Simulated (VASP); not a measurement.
# Mg2Zn (P-6m2) in VASP: further runs

Mg2Zn is run at these levels: PBEsol; tasks: single point.

Program: VASP 6.6.1. These are calculated values, not measurements. Logs are shortened: lines on timing, memory, paths and dates and some standing lists are left out, and cuts for length are marked.

### Step 1. The cell of the first run

Symmetry: P-6m2, No. 187, hexagonal system. Conventional cell: a = 2.964 Å, b = 2.964 Å, c = 13.974 Å, α = 90.00°, β = 90.00°, γ = 120.00°. Within 3.9 Å of Mg (site symmetry -6m2) lie 12 Mg at 2.96 to 3.08 Å. Within 3.7 Å of Mg (site symmetry 3m) lie 3 Zn at 2.80 Å and 9 Mg at 2.96 to 3.08 Å. Mg (site symmetry -6m2) has 6 Zn at 2.80 Å and 6 Mg at 2.96 Å within 3.7 Å. Within 3.7 Å of Zn (site symmetry 3m) lie 6 Mg at 2.80 Å and 6 Zn at 2.96 Å.

### Step 2. Single point, PBEsol

Contents of INCAR:

```
PREC = Accurate
ENCUT = 520
EDIFF = 1E-6
ISMEAR = -1
SIGMA = 0.15
LREAL = F
LASPH = T
NELM = 100
ALGO = Normal
ISIF = 2
LWAVE = F
LCHARG = F
GGA = PS
NBANDS = 25
```

Contents of KPOINTS:

```
regular mesh
0
Gamma
  9 9 2
```

Contents of POSCAR:

```
Mg2Zn
1.0
    2.9636005094      0.0000000000      0.0000000000
   -1.4818002547      2.5665537532      0.0000000000
    0.0000000000      0.0000000000     13.9741453480
Mg Zn
4 2
Direct
    0.0000000000      0.0000000000      0.5000000000
    0.6666666667      0.3333333333      0.3167920000
    0.6666666667      0.3333333333      0.0000000000
    0.6666666667      0.3333333333      0.6832080000
    0.0000000000      0.0000000000      0.1586160000
    0.0000000000      0.0000000000      0.8413840000
```

Potentials or basis: VASP PAW PBE potentials, release 64 (Mg, Zn).

Launch:

```console
$ cat potpaw_PBE.64/Mg/POTCAR potpaw_PBE.64/Zn/POTCAR > POTCAR
$ mpirun -np 1 vasp_std > vasp.out
```

OUTCAR:

```text
PREC = Accurate
   ENCUT = 520
   EDIFF = 1E-6
   ISMEAR = -1
   LREAL = F
   LASPH = T
   NELM = 100
   ISIF = 2
   GGA = PS

 ion  position               nearest neighbor table
   1  0.000  0.000  0.500-   2 3.08   4 3.08   2 3.08   4 3.08   2 3.08   4 3.08
   2  0.667  0.333  0.317-   5 2.80   5 2.80   5 2.80   1 3.08   1 3.08   1 3.08
   3  0.667  0.333  0.000-   5 2.80   6 2.80   5 2.80   6 2.80   5 2.80   6 2.80
   4  0.667  0.333  0.683-   6 2.80   6 2.80   6 2.80   1 3.08   1 3.08   1 3.08
   5  0.000  0.000  0.159-   2 2.80   2 2.80   2 2.80   3 2.80   3 2.80   3 2.80
   6  0.000  0.000  0.841-   4 2.80   4 2.80   4 2.80   3 2.80   3 2.80   3 2.80

  LATTYP: Found a hexagonal cell.
 ALAT       =     2.9636005094
 C/A-ratio  =     4.7152594635

  Lattice vectors:

 A1 = (   2.9636005094,   0.0000000000,   0.0000000000)
 A2 = (  -1.4818002547,   2.5665537532,   0.0000000000)
 A3 = (   0.0000000000,   0.0000000000,  13.9741453480)

Analysis of symmetry for initial positions (statically):
=====================================================================
 Subroutine PRICEL returns:
 Original cell was already a primitive cell.

 Routine SETGRP: Setting up the symmetry group for a
 hexagonal supercell.

 Subroutine GETGRP returns: Found 12 space group operations
 (whereof 12 operations were pure point group operations)
 out of a pool of 24 trial point group operations.

The static configuration has the point symmetry D_3h.

Analysis of symmetry for dynamics (positions and initial velocities):
=====================================================================
 Subroutine PRICEL returns:
 Original cell was already a primitive cell.

 Routine SETGRP: Setting up the symmetry group for a
 hexagonal supercell.

 Subroutine GETGRP returns: Found 12 space group operations
 (whereof 12 operations were pure point group operations)
 out of a pool of 24 trial point group operations.

The dynamic configuration has the point symmetry D_3h.

 Subroutine INISYM returns: Found 12 space group operations
 (whereof 12 operations are pure point group operations),
 and found     1 'primitive' translations

----------------------------------------------------------------------------------------

[... 98 lines left out ...]
   NELM   =    100;   NELMIN=  2; NELMDL= -5     # of ELM steps
   EDIFF  = 0.1E-05   stopping-criterion for ELM
   LREAL  =      F    real-space projection
   EDIFFG = 0.1E-04   stopping-criterion for IOM
   NSW    =      0    number of steps for IOM
   IBRION =     -1    ionic relax: 0-MD 1-quasi-New 2-CG
   NFREE  =      0    steps in history (QN), initial steepest desc. (CG)
   ISIF   =      2    stress and relaxation
   ISYM   =      2    0-nonsym 1-usesym 2-fastsym
   POTIM  = 0.5000    time-step for ionic-motion
   TEBEG  =    0.0;   TEEND  =   0.0 temperature during run
   PSTRESS=    0.0 pullay stress
   NELECT =      32.0000    total number of electrons
   NUPDOWN=      -1.0000    fix difference up-down
   EMIN   =  10.00;   EMAX   =-10.00  energy-range for DOS
   EFERMI =   0.00;   METHOD = LEGACY
   ISMEAR =    -1;   SIGMA  =   0.15  broadening in eV -4-tet -1-fermi 0-gaus
   EFERMI_NEDOS =   21; number of points for ismear=-14 and -15
   IALGO  =     38    algorithm
   IMIX   =      4    mixing-type and parameters
     AMIX     =   0.40;   BMIX     =  1.00
     AMIX_MAG =   1.60;   BMIX_MAG =  1.00
  volume/ion in A,a.u.               =      17.72       119.55
  Fermi-wavevector in a.u.,A,eV,Ry     =   1.097218  2.073442 16.379892  1.203888
  Thomas-Fermi vector in A             =   2.233574
   LORBIT       =      0    0 simple, 1 ext, 2 COOP (PROOUT), +10 PAW based schemes
   GGA     = PS    functional components
   LHFCALC =     F    Hartree Fock is set to
   AEXX    =    0.0000 exact exchange contribution
   IVDW    =     0    specifies the selected vdW correction
   LEPSILON=     F    determine dielectric tensor
   LRPA    =     F    only Hartree local field effects (RPA)
 non-spin polarized calculation
  energy-cutoff  :      520.00
  volume of cell :      106.29
 maximum number of plane-waves:      2931
 NGX is ok and might be reduce to    24
   NGX = 11   NGY = 11   NGZ = 51

 number of electron      31.9999979 magnetization

 Free energy of the ion-electron system (eV)
  ---------------------------------------------------
  ext. energy  EPLUGINS =         0.00000000
  ---------------------------------------------------
  free energy    TOTEN  =        -9.86439720 eV

  energy without entropy =       -9.69648740  energy(sigma->0) =       -9.78044230

 E-fermi :   3.3371     XC(G=0):  -9.8857

 val. band max:        3.2359897679   @ k =   0.1111   0.1111   0.0000
 cond. band min:       3.3391617108   @ k =   0.3333   0.3333   0.5000
 fundamental gap:      0.1031719430
 Fermi energy:         3.3371386791

 k-point     1 :       0.0000    0.0000    0.0000
  band No.  band energies     occupation
      1      -5.4790      2.00000
      2      -4.9335      2.00000
      3      -4.3069      2.00000
      4      -4.1676      2.00000
      5      -3.9891      2.00000
      6      -3.9891      2.00000
[... 661 lines left out ...]
     24       6.7829      0.00000
     25       7.1549      0.00000

------------------------ aborting loop because EDIFF is reached ----------------------------------------

  FORCE on cell =-STRESS in cart. coord.  units (eV):
  Direction    XX          YY          ZZ          XY          YZ          ZX
  --------------------------------------------------------------------------------------
  -------------------------------------------------------------------------------------
  Total        3.8555211      3.8555224      2.0942733     -0.0000000      0.0000000      0.0000000
  in kB       58.1163572     58.1163764     31.5681159     -0.0000000      0.0000000      0.0000000
  external PRESSURE =      49.2669498 kB  Pullay stress =       0.0000000 kB

 VOLUME and BASIS-vectors are now :
 -----------------------------------------------------------------------------
  energy-cutoff  :      520.00
  volume of cell :      106.29
      direct lattice vectors                 reciprocal lattice vectors
     2.963600509  0.000000000  0.000000000     0.337427395  0.194813765  0.000000000
    -1.481800255  2.566553753  0.000000000     0.000000000  0.389627530  0.000000000
     0.000000000  0.000000000 13.974145348     0.000000000  0.000000000  0.071560727

 POSITION                                       TOTAL-FORCE (eV/Angst)
 -----------------------------------------------------------------------------------
      0.00000      0.00000      6.98707        -0.000000      0.000000      0.000000
      1.48180      0.85552      4.42690        -0.000000     -0.000000     -0.059031
      1.48180      0.85552      0.00000        -0.000000      0.000000      0.000000
      1.48180      0.85552      9.54725        -0.000000     -0.000000      0.059031
      0.00000      0.00000      2.21652         0.000000     -0.000000     -0.000046
      0.00000      0.00000     11.75762         0.000000     -0.000000      0.000046
 -----------------------------------------------------------------------------------
    total drift:                               -0.000000     -0.000005      0.000000

  FREE ENERGIE OF THE ION-ELECTRON SYSTEM (eV)
  ---------------------------------------------------
  free  energy   TOTEN  =        -9.8643972019 eV

  energy  without entropy=       -9.6964874014  energy(sigma->0) =       -9.78044230
```

OSZICAR:

```text
N       E                     dE             d eps       ncg     rms          rms(c)
DAV:   1     0.137972940203E+03    0.13797E+03   -0.13660E+04  1200   0.132E+03
DAV:   2    -0.375367379044E+01   -0.14173E+03   -0.13571E+03  1216   0.269E+02
DAV:   3    -0.102286684119E+02   -0.64750E+01   -0.63636E+01  1515   0.617E+01
DAV:   4    -0.103145298980E+02   -0.85861E-01   -0.85639E-01  1376   0.659E+00
DAV:   5    -0.103156631006E+02   -0.11332E-02   -0.11332E-02  1488   0.722E-01    0.399E+00
DAV:   6    -0.995390588765E+01    0.36176E+00   -0.26375E+00  1570   0.300E+01    0.310E+00
DAV:   7    -0.989032048713E+01    0.63585E-01   -0.24757E-01  1545   0.597E+00    0.169E+00
DAV:   8    -0.987689688943E+01    0.13424E-01   -0.43518E-02  1462   0.163E+00    0.830E-01
DAV:   9    -0.986469413462E+01    0.12203E-01   -0.12908E-02  1496   0.654E-01    0.101E-01
DAV:  10    -0.986440107516E+01    0.29306E-03   -0.21153E-03  1462   0.527E-01    0.363E-02
DAV:  11    -0.986439971789E+01    0.13573E-05   -0.11771E-04  1402   0.104E-01    0.157E-02
DAV:  12    -0.986439721462E+01    0.25033E-05   -0.73366E-06  1541   0.316E-02    0.273E-03
DAV:  13    -0.986439720190E+01    0.12726E-07   -0.91177E-07   879   0.801E-03
   1 F= -.98643972E+01 E0= -.97804423E+01  d E =-.167910E+00
```

Wall time 44 s (1 thread of Intel Xeon 6975P-C (Granite Rapids), shared host); peak memory 0.25 GiB.

What came out:

| Property | Result |
| --- | --- |
| Free energy | -9.8644 eV |
| Pressure | 4.9 GPa |
| Largest force | 0.059 eV/Å |
| Band gap on the k mesh | zero (bands 16 and 17 overlap by 2.21 eV) |

Forces in eV/Å, atoms in the order of the input:
```
Mg   0.000  0.000  0.000
Mg   0.000  0.000 -0.059
Mg   0.000  0.000  0.000
Mg   0.000  0.000  0.059
Zn   0.000  0.000  0.000
Zn   0.000  0.000  0.000
```

Stress tensor (GPa, compression positive):
```
5.81 0.00 0.00
0.00 5.81 0.00
0.00 0.00 3.16
```

Caveat: the cell stands under pressure; the PAW data sets were made with another functional, which shifts forces and pressure a little.

### Step 3. Single point, PBEsol

This run uses another cell than the first one, of 18.52 Å³/atom.

Contents of INCAR:

```
PREC     = Accurate       # precision mode
ENCUT    = 520            # plane-wave cutoff, eV
EDIFF    = 1E-6           # SCF threshold, eV
ISMEAR   = -1             # smearing method
SIGMA    = 0.15           # smearing width, eV
LREAL    = False          # projectors in reciprocal space
LASPH    = True           # aspherical terms in the spheres
NELM     = 100            # most SCF steps
ALGO     = Normal         # electronic algorithm
ISIF     = 2              # what is computed and relaxed
LWAVE    = False          # write WAVECAR
LCHARG   = False          # write CHGCAR
GGA      = PS             # functional
NBANDS   = 25             # bands
```

KPOINTS is that of step 2.

Changes to POSCAR since step 2:

```diff
@@ -2,5 +2,5 @@
 1.0
-    2.9636005094      0.0000000000      0.0000000000
-   -1.4818002547      2.5665537532      0.0000000000
-    0.0000000000      0.0000000000     13.9741453480
+    3.0078398750      0.0000000000      0.0000000000
+   -1.5039199375      2.6048661741      0.0000000000
+    0.0000000000      0.0000000000     14.1827454355
 Mg Zn
```

Potentials or basis: VASP PAW PBE potentials, release 64 (Mg, Zn).

Launch:

```console
$ cat potpaw_PBE.64/Mg/POTCAR potpaw_PBE.64/Zn/POTCAR > POTCAR
$ mpirun -np 1 vasp_std > vasp.out
```

OUTCAR:

```text
PREC = Accurate
   ENCUT = 520
   EDIFF = 1E-6
   ISMEAR = -1
   LREAL = False
   LASPH = True
   NELM = 100
   ISIF = 2
   GGA = PS

 ion  position               nearest neighbor table
   1  0.000  0.000  0.500-   2 3.13   4 3.13   2 3.13   4 3.13   2 3.13   4 3.13
   2  0.667  0.333  0.317-   5 2.84   5 2.84   5 2.84   1 3.13   1 3.13   1 3.13
   3  0.667  0.333  0.000-   5 2.84   6 2.84   5 2.84   6 2.84   5 2.84   6 2.84
   4  0.667  0.333  0.683-   6 2.84   6 2.84   6 2.84   1 3.13   1 3.13   1 3.13
   5  0.000  0.000  0.159-   2 2.84   2 2.84   2 2.84   3 2.84   3 2.84   3 2.84
   6  0.000  0.000  0.841-   4 2.84   4 2.84   4 2.84   3 2.84   3 2.84   3 2.84

  LATTYP: Found a hexagonal cell.
 ALAT       =     3.0078398750
 C/A-ratio  =     4.7152594636

  Lattice vectors:

 A1 = (   3.0078398750,   0.0000000000,   0.0000000000)
 A2 = (  -1.5039199375,   2.6048661741,   0.0000000000)
 A3 = (   0.0000000000,   0.0000000000,  14.1827454355)

Analysis of symmetry for initial positions (statically):
=====================================================================
 Subroutine PRICEL returns:
 Original cell was already a primitive cell.

 Routine SETGRP: Setting up the symmetry group for a
 hexagonal supercell.

 Subroutine GETGRP returns: Found 12 space group operations
 (whereof 12 operations were pure point group operations)
 out of a pool of 24 trial point group operations.

The static configuration has the point symmetry D_3h.

Analysis of symmetry for dynamics (positions and initial velocities):
=====================================================================
 Subroutine PRICEL returns:
 Original cell was already a primitive cell.

 Routine SETGRP: Setting up the symmetry group for a
 hexagonal supercell.

 Subroutine GETGRP returns: Found 12 space group operations
 (whereof 12 operations were pure point group operations)
 out of a pool of 24 trial point group operations.

[... 127 lines left out ...]
     AMIX_MAG =   1.60;   BMIX_MAG =  1.00
  volume/ion in A,a.u.               =      18.52       124.98
  Fermi-wavevector in a.u.,A,eV,Ry     =   1.081080  2.042946 15.901604  1.168735
  Thomas-Fermi vector in A             =   2.217088
   LORBIT       =      0    0 simple, 1 ext, 2 COOP (PROOUT), +10 PAW based schemes
   GGA     = PS    functional components
   LHFCALC =     F    Hartree Fock is set to
   AEXX    =    0.0000 exact exchange contribution
   IVDW    =     0    specifies the selected vdW correction
   LEPSILON=     F    determine dielectric tensor
   LRPA    =     F    only Hartree local field effects (RPA)
 non-spin polarized calculation
  energy-cutoff  :      520.00
  volume of cell :      111.12
 maximum number of plane-waves:      3040
 NGX is ok and might be reduce to    24
   NGX = 11   NGY = 11   NGZ = 53

 number of electron      31.9999998 magnetization

 Free energy of the ion-electron system (eV)
  ---------------------------------------------------
  ext. energy  EPLUGINS =         0.00000000
  ---------------------------------------------------
  free energy    TOTEN  =        -9.97153672 eV

  energy without entropy =       -9.79534048  energy(sigma->0) =       -9.88343860

 E-fermi :   3.0696     XC(G=0):  -9.7119

 val. band max:        2.9807924197   @ k =   0.3333   0.3333   0.0000
 cond. band min:       3.0904297673   @ k =   0.3333   0.3333   0.5000
 fundamental gap:      0.1096373476
 Fermi energy:         3.0695638227

 k-point     1 :       0.0000    0.0000    0.0000
  band No.  band energies     occupation
      1      -5.4852      2.00000
      2      -4.9612      2.00000
      3      -4.4542      2.00000
      4      -4.3183      2.00000
      5      -4.1696      2.00000
      6      -4.1696      2.00000
[... 661 lines left out ...]
     24       6.4026      0.00000
     25       6.8025      0.00000

------------------------ aborting loop because EDIFF is reached ----------------------------------------

  FORCE on cell =-STRESS in cart. coord.  units (eV):
  Direction    XX          YY          ZZ          XY          YZ          ZX
  --------------------------------------------------------------------------------------
  -------------------------------------------------------------------------------------
  Total        2.1458862      2.1458869      0.3780907     -0.0000000      0.0000000      0.0000000
  in kB       30.9397522     30.9397625      5.4513759     -0.0000000      0.0000000      0.0000000
  external PRESSURE =      22.4436302 kB  Pullay stress =       0.0000000 kB

 VOLUME and BASIS-vectors are now :
 -----------------------------------------------------------------------------
  energy-cutoff  :      520.00
  volume of cell :      111.12
      direct lattice vectors                 reciprocal lattice vectors
     3.007839875  0.000000000  0.000000000     0.332464507  0.191948441  0.000000000
    -1.503919938  2.604866174  0.000000000     0.000000000  0.383896881  0.000000000
     0.000000000  0.000000000 14.182745435     0.000000000  0.000000000  0.070508210

 POSITION                                       TOTAL-FORCE (eV/Angst)
 -----------------------------------------------------------------------------------
      0.00000      0.00000      7.09137         0.000000      0.000000      0.000000
      1.50392      0.86829      4.49298         0.000000     -0.000000     -0.098488
      1.50392      0.86829      0.00000         0.000000     -0.000000      0.000000
      1.50392      0.86829      9.68977         0.000000      0.000000      0.098488
      0.00000      0.00000      2.24961        -0.000000      0.000000     -0.001322
      0.00000      0.00000     11.93314        -0.000000     -0.000000      0.001322
 -----------------------------------------------------------------------------------
    total drift:                               -0.000000     -0.000004      0.000000

  FREE ENERGIE OF THE ION-ELECTRON SYSTEM (eV)
  ---------------------------------------------------
  free  energy   TOTEN  =        -9.9715367159 eV

  energy  without entropy=       -9.7953404752  energy(sigma->0) =       -9.88343860
```

OSZICAR:

```text
N       E                     dE             d eps       ncg     rms          rms(c)
DAV:   1     0.132724342098E+03    0.13272E+03   -0.13340E+04  1200   0.130E+03
DAV:   2    -0.401120486574E+01   -0.13674E+03   -0.13005E+03  1225   0.261E+02
DAV:   3    -0.102897239394E+02   -0.62785E+01   -0.61713E+01  1519   0.598E+01
DAV:   4    -0.103686807692E+02   -0.78957E-01   -0.78836E-01  1347   0.639E+00
DAV:   5    -0.103697468047E+02   -0.10660E-02   -0.10660E-02  1548   0.697E-01    0.372E+00
DAV:   6    -0.100474274193E+02    0.32232E+00   -0.23046E+00  1570   0.272E+01    0.287E+00
DAV:   7    -0.999563139019E+01    0.51796E-01   -0.20480E-01  1530   0.531E+00    0.158E+00
DAV:   8    -0.998397011630E+01    0.11661E-01   -0.41449E-02  1473   0.147E+00    0.802E-01
DAV:   9    -0.997177496213E+01    0.12195E-01   -0.12857E-02  1475   0.663E-01    0.943E-02
DAV:  10    -0.997153823675E+01    0.23673E-03   -0.21251E-03  1428   0.482E-01    0.349E-02
DAV:  11    -0.997153831445E+01   -0.77701E-07   -0.10531E-04  1419   0.101E-01    0.138E-02
DAV:  12    -0.997153675855E+01    0.15559E-05   -0.51234E-06  1453   0.244E-02    0.228E-03
DAV:  13    -0.997153671589E+01    0.42668E-07   -0.54819E-07   793   0.641E-03
   1 F= -.99715367E+01 E0= -.98834386E+01  d E =-.176196E+00
```

stdout:

```text
POSCAR found type information on POSCAR MgZn
 POSCAR found :  2 types and       6 ions
 scaLAPACK will be used
 -----------------------------------------------------------------------------
|                                                                             |
|                                                                             |
|     You enforced a specific xc type in the INCAR file but a different       |
|     I HOPE YOU KNOW WHAT YOU ARE DOING!                                     |
|                                                                             |
 -----------------------------------------------------------------------------

 LDA part: xc-table for (Slater+PW92), standard interpolation
 POSCAR, INCAR and KPOINTS ok, starting setup
 FFT: planning ... GRIDC
 FFT: planning ... GRID_SOFT
 FFT: planning ... GRID
 WAVECAR not read
 entering main loop
```

Wall time 41 s (1 thread of Intel Xeon 6975P-C (Granite Rapids), shared host); peak memory 0.25 GiB.

What came out:

```yaml
Free_energy: -9.9715 eV
Pressure: 2.2 GPa
Largest_force: 0.098 eV/Å
Band_gap_on_the_k_mesh: zero (bands 16 and 17 overlap by 2.23 eV)
```

Forces in eV/Å, atoms in the order of the input:
```
Mg   0.000  0.000  0.000
Mg   0.000  0.000 -0.098
Mg   0.000  0.000  0.000
Mg   0.000  0.000  0.098
Zn   0.000  0.000 -0.001
Zn   0.000  0.000  0.001
```

Stress tensor (GPa, compression positive):
```
3.09 0.00 0.00
0.00 3.09 0.00
0.00 0.00 0.55
```

Levels at points of the mesh, in eV from the Fermi level:
| k point | band 13 | band 14 | band 15 | band 16 | band 17 | band 18 | band 19 | band 20 |
| --- | --- | --- | --- | --- | --- | --- | --- | --- |
| (0.00, 0.00, 0.00) | -6.97 | -5.05 | -5.02 | -1.82 | -0.88 | 3.61 | 3.77 | 9.23 |
| (0.00, 0.00, 0.50) | -6.50 | -6.11 | -3.44 | -3.38 | 0.76 | 1.35 | 6.17 | 7.09 |

Caveat: the PAW data sets were made with another functional, which shifts forces and pressure a little.

(Continued in part 2 of 2.)
